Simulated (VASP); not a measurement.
# Hf7NO16 (a cell with a defect) in VASP: settings compared, part 2 of 2

VASP 6.6.1. Earlier steps stand in the parts before.

## 3. Single point, PBE

INCAR

```
  PREC = Accurate
  ENCUT = 520
  EDIFF = 1E-6
  ISMEAR = -1
  SIGMA = 0.01
  LREAL = F
  LASPH = T
  NELM = 120
  ALGO = Normal
  ISIF = 2
  LWAVE = F
  LCHARG = T
  GGA = PE
  LELF = T
  LVHAR = T
  NELECT = 170.0
  NBANDS = 104
  GGA_COMPAT = F
```

KPOINTS

```
Automatic mesh
0
Gamma
  1 1 1
```

POSCAR

```
Hf7NO16
1.0
   -0.8929106187      5.2124939765      5.2775973300
    4.2687115496      0.0000000000      5.2725637241
    5.1616221682      5.2124939765     -0.0050336059
Hf N O
7 1 16
Direct
    0.4341478421      0.2710373765      0.0280684994
    0.9500043916      0.7755674757      0.5158196097
    0.0067569448      0.7845873214      0.9493569232
    0.5071481344      0.2526984507      0.4346253061
    0.0751897328      0.2030768702      0.4916014948
    0.5445456660      0.7639892986      0.9387776400
    0.9790348609      0.2319034180      0.0554875375
    0.6115157521      0.5297347521      0.5279917290
    0.1176769351      0.8511339979      0.6126645119
    0.6219474430      0.3741665608      0.1208398801
    0.0894252980      0.4196736891      0.1419273323
    0.6139490847      0.9265524126      0.6312994115
    0.3433591046      0.6511719810      0.9221360537
    0.8584903475      0.1682896032      0.3959823724
    0.3906290857      0.1016614857      0.3465747121
    0.8826148126      0.5900845585      0.8596246501
    0.3033207791      0.0530744509      0.0214934717
    0.7551051763      0.5072751016      0.5929168681
    0.0360415759      0.1320446495      0.8030421465
    0.5965196398      0.6341463832      0.3470717253
    0.1931149365      0.4633559547      0.4751662882
    0.6889186591      0.9872475228      0.9538519452
    0.4874074602      0.4143596441      0.6574318605
    0.9456243845      0.8881713377      0.2049112883
```

Potentials or basis: VASP PAW PBE potentials, release 64 (Hf_pv, N, O).

Launch:

```bash
> cat potpaw_PBE.64/Hf_pv/POTCAR potpaw_PBE.64/N/POTCAR potpaw_PBE.64/O/POTCAR > POTCAR
> mpirun -np 1 vasp_gam > vasp.out
```

Run time: 34 s. Hardware: 1 thread of Intel Xeon 6975P-C (Granite Rapids), shared host; peak memory 0.39 GiB.

The run converged. Its results:

| Property | Result |
| --- | --- |
| Free energy | -232.6559 eV |
| Largest force | 0.624 eV/Å |

Forces in eV/Å, atoms in the order of the input:
```
Hf   0.091  0.211 -0.184
Hf   0.080 -0.073  0.149
Hf  -0.162 -0.010  0.099
Hf  -0.091 -0.254 -0.080
Hf  -0.334  0.115 -0.179
Hf  -0.229  0.049  0.094
Hf   0.086 -0.044 -0.150
N    0.257  0.280 -0.038
O    0.409 -0.018 -0.238
O    0.003  0.058 -0.013
O   -0.185  0.090  0.098
O    0.048  0.157  0.160
O    0.071 -0.021 -0.068
O    0.000  0.035  0.134
O    0.176 -0.138  0.035
O    0.097 -0.138  0.015
O    0.069  0.063 -0.002
O    0.065  0.240  0.180
O   -0.094 -0.086  0.214
O   -0.249 -0.543  0.182
O   -0.221  0.005  0.038
O    0.109 -0.191  0.238
O   -0.074  0.093 -0.460
O    0.079  0.121 -0.223
```

Levels at points of the mesh, in eV from the Fermi level:
| k point | band 81 | band 82 | band 83 | band 84 | band 85 | band 86 | band 87 | band 88 | band 89 | band 90 |
| --- | --- | --- | --- | --- | --- | --- | --- | --- | --- | --- |
| (0.00, 0.00, 0.00) | -0.85 | -0.75 | -0.46 | -0.39 | -0.27 | 1.75 | 4.26 | 4.33 | 4.40 | 4.53 |

Caveat: the k points lie up to 1.11 Å⁻¹ apart; the cell carries a net charge on a neutralising background, which shifts energy and pressure; the cell is charged against a uniform background, so pressure and absolute levels hang on convention; the standard files for N, O and F lose accuracy on very short bonds; spin-orbit coupling is left out, which moves the levels of the heavy elements.

## 4. Single point, LDA

INCAR

```
ALGO = Normal ; EDIFF = 1E-6
ENCUT = 520 ; GGA_COMPAT = F
ISIF = 2 ; ISMEAR = -1
LASPH = T ; LCHARG = T
LELF = T ; LREAL = F
LVHAR = T ; LWAVE = F
NBANDS = 104 ; NELECT = 172.0
NELM = 120 ; PREC = Accurate
SIGMA = 0.01
```

KPOINTS

```
Automatic mesh
0
Gamma
  1 1 1
  0.25 0.25 0.25
```

POSCAR

```
Hf7NO16
1.0
   -0.8929106187      5.2124939765      5.2775973300
    4.2687115496      0.0000000000      5.2725637241
    5.1616221682      5.2124939765     -0.0050336059
Hf N O
7 1 16
Direct
    0.4364560510      0.2662154147      0.0280089825
    0.9320482885      0.7893518205      0.5174845005
    0.0054745283      0.7807137708      0.9516921605
    0.5009837647      0.2903472599      0.4279069072
    0.0721496599      0.2064555695      0.4941061787
    0.5429955396      0.7508616295      0.9716720823
    0.9785079489      0.2336509791      0.0532246458
    0.5807835795      0.5836987794      0.5670631230
    0.1072528820      0.8519790284      0.6213053697
    0.6486712203      0.3169205698      0.1061175795
    0.0889923281      0.4229724785      0.1356711181
    0.6149307010      0.9526261697      0.6382538712
    0.3479741380      0.6424515204      0.9338871105
    0.8757501437      0.1643567209      0.3828885518
    0.3815099073      0.1173171324      0.3477115968
    0.8788975108      0.5854915618      0.8581948230
    0.3015143859      0.0621473658      0.0109528568
    0.7755899548      0.5351640073      0.5357146553
    0.0286856429      0.1293610189      0.8053829846
    0.5409556399      0.6099295739      0.2784402658
    0.1796929280      0.4622125474      0.4916986500
    0.6924876663      0.9696952541      0.9719950802
    0.5389062494      0.3832172197      0.6664886886
    0.9649694664      0.8735843301      0.2034254573
```

Potentials or basis: VASP PAW LDA potentials, release 64 (Hf_pv, N, O).

Launch:

```bash
> cat potpaw_LDA.64/Hf_pv/POTCAR potpaw_LDA.64/N/POTCAR potpaw_LDA.64/O/POTCAR > POTCAR
> mpirun -np 1 vasp_std > vasp.out
```

Wall time 49 s (1 thread of Intel Xeon 6975P-C (Granite Rapids), shared host); peak memory 0.32 GiB.

It converged, with:

| Quantity | Value |
| --- | --- |
| Free energy | -246.4034 eV |
| Largest force | 0.706 eV/Å |

Forces in eV/Å, atoms in the order of the input:
```
Hf   0.060  0.220 -0.016
Hf  -0.002 -0.016  0.136
Hf   0.112 -0.108  0.233
Hf  -0.133 -0.026  0.153
Hf  -0.058  0.230 -0.061
Hf   0.111  0.300  0.208
Hf   0.029  0.021 -0.163
N   -0.213  0.177 -0.146
O    0.515 -0.345 -0.207
O    0.051  0.045 -0.110
O   -0.278 -0.048  0.107
O   -0.157  0.098  0.128
O    0.078  0.258 -0.130
O   -0.235  0.098  0.029
O    0.401 -0.470  0.341
O    0.208 -0.024  0.009
O    0.025  0.090  0.111
O   -0.075  0.067  0.030
O   -0.080 -0.033 -0.112
O   -0.261 -0.244 -0.342
O   -0.090 -0.046 -0.128
O    0.019 -0.074 -0.127
O   -0.079 -0.168  0.021
O    0.052 -0.001  0.034
```

Levels at points of the mesh, in eV from the Fermi level:
| k point | band 82 | band 83 | band 84 | band 85 | band 86 | band 87 | band 88 | band 89 | band 90 | band 91 |
| --- | --- | --- | --- | --- | --- | --- | --- | --- | --- | --- |
| (0.25, 0.25, 0.25) | -1.09 | -0.97 | -0.83 | -0.54 | -0.30 | 1.51 | 3.62 | 3.95 | 4.09 | 4.37 |

Caveat: the k points lie up to 1.11 Å⁻¹ apart; the cell carries a net charge on a neutralising background, which shifts energy and pressure; the cell is charged against a uniform background, so pressure and absolute levels hang on convention; spin-orbit coupling is left out, which moves the levels of the heavy elements.

## 5. Single point, LDA

INCAR

```
SYSTEM = Hf7NO16
PREC = Accurate
ENCUT = 520
EDIFF = 1E-6
ISMEAR = -1
SIGMA = 0.01
LREAL = .False.
LASPH = .True.
NELM = 120
ALGO = Normal
ISIF = 2
LWAVE = .False.
LCHARG = .False.
NELECT = 170.0
NBANDS = 104
GGA_COMPAT = .False.
```

KPOINTS is that of step 4.

POSCAR

```
Hf7NO16
1.0
   -0.8929106187      5.2124939765      5.2775973300
    4.2687115496      0.0000000000      5.2725637241
    5.1616221682      5.2124939765     -0.0050336059
Hf N O
7 1 16
Direct
    0.4341478421      0.2710373765      0.0280684994
    0.9500043916      0.7755674757      0.5158196097
    0.0067569448      0.7845873214      0.9493569232
    0.5071481344      0.2526984507      0.4346253061
    0.0751897328      0.2030768702      0.4916014948
    0.5445456660      0.7639892986      0.9387776400
    0.9790348609      0.2319034180      0.0554875375
    0.6115157521      0.5297347521      0.5279917290
    0.1176769351      0.8511339979      0.6126645119
    0.6219474430      0.3741665608      0.1208398801
    0.0894252980      0.4196736891      0.1419273323
    0.6139490847      0.9265524126      0.6312994115
    0.3433591046      0.6511719810      0.9221360537
    0.8584903475      0.1682896032      0.3959823724
    0.3906290857      0.1016614857      0.3465747121
    0.8826148126      0.5900845585      0.8596246501
    0.3033207791      0.0530744509      0.0214934717
    0.7551051763      0.5072751016      0.5929168681
    0.0360415759      0.1320446495      0.8030421465
    0.5965196398      0.6341463832      0.3470717253
    0.1931149365      0.4633559547      0.4751662882
    0.6889186591      0.9872475228      0.9538519452
    0.4874074602      0.4143596441      0.6574318605
    0.9456243845      0.8881713377      0.2049112883
```

Launch:

```bash
> cat potpaw_LDA.64/Hf_pv/POTCAR potpaw_LDA.64/N/POTCAR potpaw_LDA.64/O/POTCAR > POTCAR
> mpirun -np 1 vasp_std > vasp.out
```

It took 46 s on 1 thread of Intel Xeon 6975P-C (Granite Rapids), shared host; peak memory 0.32 GiB.

The run converged. Its results:

- Free energy: -253.3082 eV
- Largest force: 0.687 eV/Å

Forces in eV/Å, atoms in the order of the input:
```
Hf   0.048  0.125 -0.143
Hf   0.084  0.034  0.149
Hf   0.022 -0.039  0.200
Hf  -0.167 -0.213 -0.034
Hf  -0.168  0.270 -0.073
Hf  -0.115 -0.168  0.156
Hf  -0.048  0.042 -0.093
N    0.004  0.221 -0.079
O    0.480 -0.379 -0.223
O   -0.016  0.058 -0.123
O   -0.289 -0.007  0.043
O    0.028  0.235  0.138
O    0.096  0.227 -0.122
O   -0.133  0.083  0.053
O    0.446 -0.367  0.371
O    0.166 -0.076  0.046
O    0.022  0.021  0.164
O   -0.131 -0.131  0.001
O   -0.071 -0.085 -0.135
O   -0.001  0.019 -0.168
O   -0.079 -0.024 -0.208
O    0.122 -0.091 -0.115
O   -0.268  0.127  0.084
O   -0.032  0.116  0.110
```

Levels at points of the mesh, in eV from the Fermi level:
```csv
k point,band 82,band 83,band 84,band 85,band 86,band 87,band 88,band 89
"(0.25, 0.25, 0.25)",-0.84,-0.68,-0.54,-0.41,1.63,3.86,4.01,4.27
```

Caveat: the k points lie up to 1.11 Å⁻¹ apart; the cell carries a net charge on a neutralising background, which shifts energy and pressure; the cell is charged against a uniform background, so pressure and absolute levels hang on convention; the standard files for N, O and F lose accuracy on very short bonds; spin-orbit coupling is left out, which moves the levels of the heavy elements.
